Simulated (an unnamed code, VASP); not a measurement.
One calculation of YbB2, two programs

INCAR

```
  ALGO = Normal
  EDIFF = 1E-6
  ENCUT = 520
  GGA = PE
  ISIF = 2
  ISMEAR = -1
  LASPH = True
  LCHARG = False
  LREAL = False
  LWAVE = False
  NBANDS = 22
  NELM = 80
  PREC = Accurate
  SIGMA = 0.05
```

Contents of KPOINTS:

```
k-points
0
Gamma
  13 13 10
```

File POSCAR:

```
YbB2
1.0
    3.2502989738      0.0000000000      0.0000000000
   -1.6251494869      2.8148414812      0.0000000000
    0.0000000000      0.0000000000      3.7315000000
Yb B
1 2
Direct
    0.0000000000      0.0000000000      0.0000000000
    0.3333333333      0.6666666667      0.5000000000
    0.6666666667      0.3333333333      0.5000000000
```

Input for the unnamed code:

```yaml
crystal:
  lattice:
    - [3.2502989738, 0.0, 0.0]
    - [-1.6251494869, 2.8148414812, 0.0]
    - [0.0, 0.0, 3.7315]
  atoms:
    - { symbol: Yb, position: [0.0, 0.0, 0.0] }
    - { symbol: B, position: [0.3333333333, 0.6666666667, 0.5] }
    - { symbol: B, position: [0.6666666667, 0.3333333333, 0.5] }
kpoints:
  mp_grid: { grid: [13, 13, 10] }
  band_path:
    path:
      - [0.0, 0.0, 0.0]
      - [0.5, 0.0, 0.0]
      - [0.3333333333, 0.3333333333, 0.0]
      - [0.0, 0.0, 0.0]
      - [0.0, 0.0, 0.5]
      - [0.5, 0.0, 0.5]
      - [0.3333333333, 0.3333333333, 0.5]
      - [0.0, 0.0, 0.5]
      - [0.5, 0.0, 0.5]
    npoints: 8
scf:
  occupations: { method: fermi_dirac, width: 0.05 }
hamiltonian:
  xc: pbe
  pseudopotentials: { kind: all_electron, lapw: { basis_error: 0.0005 } }
output:
  forces: true
  stress: true
  eigenvalues: true
  populations: true
  dos: { projected: true, de: 0.2, e_range: [-14, 8] }
```

Alike in both runs: task single point; functional PBE; k mesh 13 × 13 × 10; occupations fermi-dirac, width 0.05 eV; no spin polarisation.

|  | VASP | unnamed code |
| --- | --- | --- |
| version | VASP 6.6.1 | unnamed code |
| potentials or method | VASP PAW PBE potentials, release 64 (Yb, B) | all-electron LAPW, scalar-relativistic |
| plane-wave cutoff (eV) | 520 | see its input |

```tsv
	VASP	unnamed code	unnamed code less VASP
pressure (GPa)	2.0	2.2	+0.20
largest component of the traceless stress (GPa)	5.75	5.71	-0.034
```

The unnamed code ran all-electron here, so the differences hold the error of VASP's frozen core and of both bases.

Caveats: without U or exact exchange the f levels are misplaced, which can close gaps and shift moments and volumes. Spin-orbit coupling is left out, which matters for the levels of Yb. Spin polarisation is off, so any magnetic state and its effect on volume and gap are missing.
